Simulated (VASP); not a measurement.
# NaMo18S36 (a cell with a defect) in VASP: single point with PBE

Aim: the single point of NaMo18S36 (a cell with a defect) with PBE.

Program: VASP 6.6.1. These are calculated values, not measurements. Logs are shortened: lines on timing, memory, paths and dates and some standing lists are left out, and cuts for length are marked.

### Step 1. The cell of the first run

The cell holds a defect, 55 atoms: a = 9.367 Å, b = 9.367 Å, c = 12.083 Å, α = 90.00°, β = 90.00°, γ = 120.00°.

### Step 2. Single point, PBE

INCAR

```
SYSTEM = NaMo18S36
PREC = Accurate ; ENCUT = 520
EDIFF = 1E-6 ; ISMEAR = -1
SIGMA = 0.01 ; LREAL = Auto
LASPH = .TRUE. ; NELM = 80
ALGO = Normal ; ISIF = 2
LWAVE = .FALSE. ; LCHARG = .FALSE.
GGA = PE ; NBANDS = 270
NELECT = 474.0
```

KPOINTS

```
Automatic mesh
0
Gamma
  1 1 1
  0.25 0.25 0.25
```

POSCAR

```
NaMo18S36
1.0
    9.3669868000      0.0000000800      0.0000000000
   -4.6834934700      8.1120484800      0.0000000000
    0.0000000000      0.0000000000     12.0827026900
Mo S Na
18 36 1
Direct
    0.2217818772      0.1113734693      0.2575406413
    0.1114192422      0.2211798901      0.7421376020
    0.2215259002      0.4466668304      0.2575430415
    0.1108559539      0.5567496302      0.7403388323
    0.2223295014      0.7793234961      0.2561114909
    0.1109386444      0.8853132484      0.7404527968
    0.5573790650      0.1108355008      0.2593555499
    0.4467619867      0.2209911552      0.7420959722
    0.5568062407      0.4463895851      0.2575643943
    0.4464030879      0.5562206606      0.7421147594
    0.5573511374      0.7822610985      0.2592616967
    0.4459113820      0.8882531930      0.7435484618
    0.8858861141      0.1108844371      0.2592483719
    0.7793560914      0.2217204375      0.7435805739
    0.8888423882      0.4458887219      0.2561000696
    0.7823441111      0.5568065759      0.7403409841
    0.8889747089      0.7793360634      0.2561295332
    0.7793540187      0.8883707926      0.7435449030
    0.2234442182      0.1110103058      0.6116441155
    0.1115152898      0.2233173280      0.3880331347
    0.2185577341      0.1012279432      0.8688234966
    0.1017798312      0.2184925295      0.1308471325
    0.2231460667      0.4445361725      0.6116294665
    0.1109360796      0.5570819753      0.3867315219
    0.2181344068      0.4493090730      0.8686024368
    0.1114911142      0.5567162231      0.1251030534
    0.2251935348      0.7787511376      0.6105662938
    0.1112238163      0.8892667504      0.3867296184
    0.2219881869      0.7770228442      0.8729738926
    0.1116269012      0.8900543443      0.1251411244
    0.5572342837      0.1104662968      0.6129230512
    0.4450210217      0.2230277554      0.3880534943
    0.5566475461      0.1108209545      0.8745559062
    0.4499682382      0.2181255411      0.1311110635
    0.5566906676      0.4443822007      0.6115724428
    0.4448190090      0.5565735924      0.3880561428
    0.5664594291      0.4492475561      0.8687563759
    0.4498042096      0.5663402993      0.1308439048
    0.5571548947      0.7783848890      0.6129364588
    0.4430427336      0.8888148268      0.3891327231
    0.5566826159      0.7775349187      0.8745106348
    0.4463178440      0.8904665674      0.1267463944
    0.8893926704      0.1107240583      0.6129473008
    0.7792362772      0.2251193323      0.3891371923
    0.8900171020      0.1109360886      0.8745386087
    0.7776572011      0.2220137050      0.1267095648
    0.8889920180      0.4425046199      0.6105207741
    0.7788899542      0.5570495478      0.3867366532
    0.8904203361      0.4456785407      0.8729224140
    0.7782035761      0.5567757576      0.1251610702
    0.8892500456      0.7787249971      0.6105236708
    0.7791616692      0.8891019273      0.3891352060
    0.8906068028      0.7769260680      0.8730534278
    0.7776164599      0.8906909217      0.1266121529
    0.3342105594      0.3337484952     -0.0001647810
```

Potentials or basis: VASP PAW PBE potentials, release 64 (Mo_sv, S, Na_pv).

Launch:

```bash
> cat potpaw_PBE.64/Mo_sv/POTCAR potpaw_PBE.64/S/POTCAR potpaw_PBE.64/Na_pv/POTCAR > POTCAR
> mpirun -np 1 vasp_std > vasp.out
```

OUTCAR:

```text
SYSTEM = NaMo18S36
   PREC = Accurate
   ENCUT = 520
   EDIFF = 1E-6
   ISMEAR = -1
   LREAL = Auto
   LASPH = .TRUE.
   NELM = 80
   ISIF = 2
   GGA = PE
   NELECT = 474.0

 ion  position               nearest neighbor table
   1  0.222  0.111  0.258-  28 2.38  20 2.39  22 2.40  34 2.40  32 2.40  30 2.40   5 3.11  17 3.11
                             9 3.14   3 3.14  13 3.14   7 3.15
   2  0.111  0.221  0.742-  43 2.38  19 2.39  21 2.40  25 2.40  23 2.40  45 2.41  14 3.11  18 3.11
                            10 3.14   8 3.14   6 3.14   4 3.15
   3  0.222  0.447  0.258-  24 2.38  26 2.40  36 2.40  20 2.40  22 2.40  38 2.40   5 3.11  15 3.11
                             9 3.14   1 3.14  11 3.14  13 3.14
   4  0.111  0.557  0.740-  25 2.33  47 2.39  27 2.39  23 2.39  29 2.40  49 2.40   6 3.08  16 3.08
                            14 3.12  12 3.12  10 3.15   2 3.15
   5  0.222  0.779  0.256-  28 2.39  30 2.39  24 2.40  42 2.40  26 2.40  40 2.41   3 3.11   1 3.11
                             7 3.12  17 3.12  15 3.12  11 3.12
   6  0.111  0.885  0.740-  21 2.34  27 2.38  51 2.39  29 2.39  53 2.40  19 2.40   4 3.08  16 3.08
                            18 3.12  12 3.12   2 3.14   8 3.15
   7  0.557  0.111  0.259-  34 2.33  44 2.39  40 2.39  32 2.40  46 2.40  42 2.40  13 3.08  11 3.08
                            15 3.12   5 3.12   9 3.15   1 3.15
   8  0.447  0.221  0.742-  31 2.38  33 2.40  19 2.40  35 2.40  37 2.40  21 2.40  14 3.11  12 3.11
                            10 3.14   2 3.14  16 3.14   6 3.15
   9  0.557  0.446  0.258-  48 2.38  36 2.39  38 2.40  34 2.40  32 2.40  50 2.41  15 3.11  17 3.12
[... 40 lines left out ...]
  40  0.443  0.889  0.389-  11 2.38   7 2.39   5 2.41
  41  0.557  0.778  0.875-  12 2.39  18 2.40  10 2.40
  42  0.446  0.890  0.127-  11 2.39   5 2.40   7 2.40
  43  0.889  0.111  0.613-   2 2.38  14 2.39  18 2.40
  44  0.779  0.225  0.389-  13 2.38   7 2.39  15 2.41
[... 8 lines left out ...]
  53  0.891  0.777  0.873-  18 2.39  16 2.40   6 2.40
  54  0.778  0.891  0.127-  17 2.39  13 2.40  11 2.40
  55  0.334  0.334  1.000-  34 2.46  25 2.46  37 2.46  22 2.46  21 2.46  38 2.46

  LATTYP: Found a hexagonal cell.
 ALAT       =     9.3669868000
 C/A-ratio  =     1.2899241718

  Lattice vectors:

 A1 = (   9.3669868000,   0.0000000800,   0.0000000000)
 A2 = (  -4.6834934700,   8.1120484800,   0.0000000000)
 A3 = (   0.0000000000,   0.0000000000,  12.0827026900)

Analysis of symmetry for initial positions (statically):
=====================================================================
 Subroutine PRICEL returns:
 Original cell was already a primitive cell.

 Routine SETGRP: Setting up the symmetry group for a
 hexagonal supercell.

 Subroutine GETGRP returns: Found  1 space group operations
 (whereof  1 operations were pure point group operations)
 out of a pool of 24 trial point group operations.

The static configuration has the point symmetry C_1 .

Analysis of symmetry for dynamics (positions and initial velocities):
=====================================================================
 Subroutine PRICEL returns:
 Original cell was already a primitive cell.

 Routine SETGRP: Setting up the symmetry group for a
 hexagonal supercell.

 Subroutine GETGRP returns: Found  1 space group operations
 (whereof  1 operations were pure point group operations)
 out of a pool of 24 trial point group operations.

The dynamic configuration has the point symmetry C_1 .

 Subroutine INISYM returns: Found  1 space group operations
 (whereof  1 operations are pure point group operations),
 and found     1 'primitive' translations

----------------------------------------------------------------------------------------

                                     Primitive cell

  volume of cell :     918.1096

  direct lattice vectors                    reciprocal lattice vectors
     9.366986800  0.000000080  0.000000000     0.106757917  0.061636713  0.000000000
    -4.683493470  8.112048480  0.000000000    -0.000000001  0.123273424  0.000000000
     0.000000000  0.000000000 12.082702690     0.000000000  0.000000000  0.082762940

  length of vectors
     9.366986800  9.366986795 12.082702690     0.123273424  0.123273424  0.082762940

  position of ions in fractional coordinates (direct lattice)
     0.221781877  0.111373469  0.257540641
     0.111419242  0.221179890  0.742137602
     0.221525900  0.446666830  0.257543041
     0.110855954  0.556749630  0.740338832
     0.222329501  0.779323496  0.256111491
     0.110938644  0.885313248  0.740452797
[... 47 lines left out ...]
     0.777616460  0.890690922  0.126612153
     0.334210559  0.333748495  0.999835219

  ion indices of the primitive-cell ions
   primitive index   ion index
                 1           1
                 2           2
                 3           3
                 4           4
                 5           5
                 6           6
[... 47 lines left out ...]
                54          54
                55          55

----------------------------------------------------------------------------------------

 KPOINTS: Automatic mesh

Automatic generation of k-mesh.
 Grid dimensions read from file:
 generate k-points for:    1    1    1

 Generating k-lattice:

  Cartesian coordinates                     Fractional coordinates (reciprocal lattice)
     0.106757917  0.061636713  0.000000000     1.000000000  0.000000000  0.000000000
    -0.000000001  0.123273424  0.000000000     0.000000000  1.000000000  0.000000000
     0.000000000  0.000000000  0.082762940     0.000000000  0.000000000  1.000000000

  Length of vectors
     0.123273424  0.123273424  0.082762940

  Shift w.r.t. Gamma in fractional coordinates (k-lattice)
     0.250000000  0.250000000  0.250000000

 Subroutine IBZKPT returns following result:
 ===========================================

 Found      6 irreducible k-points:

 Following reciprocal coordinates:
            Coordinates               Weight
  0.250000  0.250000  0.250000      2.000000
 -0.250000  0.500000  0.250000      2.000000
  0.500000  0.250000  0.250000      2.000000
 -0.250000 -0.250000  0.250000      2.000000
  0.250000  0.500000  0.250000      2.000000
  0.500000 -0.250000  0.250000      2.000000
   k-points           NKPTS =      6   k-points in BZ     NKDIM =      6   number of bands    NBANDS=    270
   number of dos      NEDOS =    301   number of ions     NIONS =     55
   total plane-waves  NPLWV = 441000
   dimension x,y,z NGX =    70 NGY =   70 NGZ =   90
   dimension x,y,z NGXF=   140 NGYF=  140 NGZF=  180
   ions per type =              18  36   1
   NGX,Y,Z   is equivalent  to a cutoff of  12.42, 12.42, 12.38 a.u.
   NGXF,Y,Z  is equivalent  to a cutoff of  24.85, 24.85, 24.77 a.u.
 SYSTEM =  NaMo18S36
   PREC   = accura    normal or accurate (medium, high low for compatibility)
   ISTART =      0    job   : 0-new  1-cont  2-samecut
   ICHARG =      2    charge: 1-file 2-atom 10-const
   ISPIN  =      1    spin polarized calculation?
   LNONCOLLINEAR =      F non collinear calculations
   LSORBIT =      F    spin-orbit coupling
   LASPH  =      T    aspherical Exc in radial PAW
   ENCUT  =  520.0 eV  38.22 Ry    6.18 a.u.  17.42 17.42 22.47*2*pi/ulx,y,z
   NELM   =     80;   NELMIN=  2; NELMDL= -5     # of ELM steps
   EDIFF  = 0.1E-05   stopping-criterion for ELM
   LREAL  =      T    real-space projection
   EDIFFG = 0.1E-04   stopping-criterion for IOM
   NSW    =      0    number of steps for IOM
   IBRION =     -1    ionic relax: 0-MD 1-quasi-New 2-CG
   NFREE  =      0    steps in history (QN), initial steepest desc. (CG)
   ISIF   =      2    stress and relaxation
   ISYM   =      2    0-nonsym 1-usesym 2-fastsym
   POTIM  = 0.5000    time-step for ionic-motion
   TEBEG  =    0.0;   TEEND  =   0.0 temperature during run
   PSTRESS=    0.0 pullay stress
   NELECT =     474.0000    total number of electrons
   NUPDOWN=      -1.0000    fix difference up-down
   EMIN   =  10.00;   EMAX   =-10.00  energy-range for DOS
   EFERMI =   0.00;   METHOD = LEGACY
   ISMEAR =    -1;   SIGMA  =   0.01  broadening in eV -4-tet -1-fermi 0-gaus
   EFERMI_NEDOS =   21; number of points for ismear=-14 and -15
   IALGO  =     38    algorithm
   IMIX   =      4    mixing-type and parameters
     AMIX     =   0.40;   BMIX     =  1.00
     AMIX_MAG =   1.60;   BMIX_MAG =  1.00
  volume/ion in A,a.u.               =      16.69       112.65
  Fermi-wavevector in a.u.,A,eV,Ry     =   1.313317  2.481809 23.467335  1.724800
  Thomas-Fermi vector in A             =   2.443648
   LORBIT       =      0    0 simple, 1 ext, 2 COOP (PROOUT), +10 PAW based schemes
   GGA     = PE    functional components
   LHFCALC =     F    Hartree Fock is set to
   AEXX    =    0.0000 exact exchange contribution
   IVDW    =     0    specifies the selected vdW correction
   LEPSILON=     F    determine dielectric tensor
   LRPA    =     F    only Hartree local field effects (RPA)
 non-spin polarized calculation
  energy-cutoff  :      520.00
  volume of cell :      918.11
 maximum number of plane-waves:     24710
 NGX is ok and might be reduce to    70
   NGX = 35   NGY = 35   NGZ = 45

 number of electron     473.9999996 magnetization

 Free energy of the ion-electron system (eV)
  ---------------------------------------------------
  ext. energy  EPLUGINS =         0.00000000
  ---------------------------------------------------
  free energy    TOTEN  =      -400.80826407 eV

  energy without entropy =     -400.80826407  energy(sigma->0) =     -400.80826407

 E-fermi :   7.8721     XC(G=0): -11.1603

 val. band max:        7.6282590789   @ k =  -0.2500  -0.2500   0.2500
 cond. band min:       9.2589122950   @ k =  -0.2500   0.5000   0.2500
 fundamental gap:      1.6306532161
 Fermi energy:         7.8721203412

 k-point     1 :       0.2500    0.2500    0.2500
  band No.  band energies     occupation
      1     -53.2587      2.00000
      2     -53.2587      2.00000
      3     -53.2509      2.00000
      4     -53.2509      2.00000
      5     -53.2414      2.00000
      6     -53.2413      2.00000
[... 1501 lines left out ...]
    248       9.9145      0.00000
    249       9.9195      0.00000
 [bands above 249 left out]

------------------------ aborting loop because EDIFF is reached ----------------------------------------

  FORCE on cell =-STRESS in cart. coord.  units (eV):
  Direction    XX          YY          ZZ          XY          YZ          ZX
  --------------------------------------------------------------------------------------
  -------------------------------------------------------------------------------------
  Total       32.1648965     31.3589066     25.4772189     -0.6674671      0.1477202      0.1021593
  in kB       56.1304085     54.7238895     44.4598573     -1.1647853      0.2577839      0.1782765
  external PRESSURE =      51.7713851 kB  Pullay stress =       0.0000000 kB

 VOLUME and BASIS-vectors are now :
 -----------------------------------------------------------------------------
  energy-cutoff  :      520.00
  volume of cell :      918.11
      direct lattice vectors                 reciprocal lattice vectors
     9.366986800  0.000000080  0.000000000     0.106757917  0.061636713  0.000000000
    -4.683493470  8.112048480  0.000000000    -0.000000001  0.123273424  0.000000000
     0.000000000  0.000000000 12.082702690     0.000000000  0.000000000  0.082762940

 POSITION                                       TOTAL-FORCE (eV/Angst)
 -----------------------------------------------------------------------------------
      1.55581      0.90347      3.11179         0.098440     -0.071489      0.012114
      0.00777      1.79422      8.96703        -0.112094      0.057199     -0.011733
     -0.01693      3.62338      3.11182         0.138245     -0.080108     -0.002672
     -1.56915      4.51638      8.94529        -0.112201      0.066797     -0.004065
     -1.56740      6.32191      3.09452         0.113249     -0.079401     -0.005798
     -3.10720      7.18170      8.94667        -0.083357      0.072709      0.003138
[... 47 lines left out ...]
      3.11238      7.22533      1.52982        -0.048354      0.024108      0.017939
      1.56744      2.70738     12.08071        -0.003905      0.001413     -0.000881
 -----------------------------------------------------------------------------------
    total drift:                                0.001527      0.005113      0.002269

  FREE ENERGIE OF THE ION-ELECTRON SYSTEM (eV)
  ---------------------------------------------------
  free  energy   TOTEN  =      -400.8082640658 eV

  energy  without entropy=     -400.8082640658  energy(sigma->0) =     -400.80826407
```

Run time: 75 min. Hardware: 1 thread of AMD EPYC 7R13 (Zen 3), shared host; peak memory 1.4 GiB.

What came out:

```
Free energy   : -400.8083 eV
Largest force : 0.161 eV/Å
```

Forces on the atoms (eV/Å):
```
Mo   0.098 -0.071  0.012
Mo  -0.112  0.057 -0.012
Mo   0.138 -0.080 -0.003
Mo  -0.112  0.067 -0.004
Mo   0.113 -0.079 -0.006
Mo  -0.083  0.073  0.003
Mo   0.106 -0.073  0.004
Mo  -0.140  0.079  0.003
Mo   0.114 -0.056  0.009
Mo  -0.101  0.075 -0.013
Mo   0.085 -0.072 -0.005
Mo  -0.108  0.076  0.009
Mo   0.098 -0.035 -0.005
Mo  -0.124  0.063  0.002
Mo   0.116 -0.058 -0.004
Mo  -0.100  0.037  0.008
Mo   0.108 -0.065 -0.006
Mo  -0.110  0.066  0.006
S    0.045 -0.034  0.021
S   -0.049  0.026 -0.020
S    0.054 -0.036 -0.037
S   -0.059  0.027  0.039
S    0.058 -0.038  0.012
S   -0.045  0.034 -0.018
S    0.060 -0.026  0.002
S   -0.050  0.028  0.018
S    0.044 -0.032  0.021
S   -0.053  0.025 -0.021
S    0.047 -0.031 -0.014
S   -0.056  0.037  0.013
S    0.050 -0.030  0.019
S   -0.054  0.037 -0.012
S    0.054 -0.024 -0.019
S   -0.051  0.039 -0.002
S    0.054 -0.032  0.023
S   -0.051  0.035 -0.020
S    0.067 -0.033 -0.037
S   -0.065  0.037  0.037
S    0.042 -0.025  0.023
S   -0.043  0.032 -0.025
S    0.047 -0.031 -0.015
S   -0.052  0.040  0.011
S    0.044 -0.040  0.023
S   -0.041  0.027 -0.024
S    0.062 -0.024 -0.012
S   -0.051  0.020  0.012
S    0.042 -0.026  0.028
S   -0.041  0.030 -0.024
S    0.064 -0.023 -0.013
S   -0.056  0.015  0.016
S    0.039 -0.033  0.020
S   -0.042  0.021 -0.021
S    0.052 -0.020 -0.018
S   -0.048  0.024  0.018
Na  -0.004  0.001 -0.001
```

Caveat: the k points lie up to 0.77 Å⁻¹ apart; the cell carries a net charge on a neutralising background, which shifts energy and pressure; the cell is charged against a uniform background, so pressure and absolute levels hang on convention.
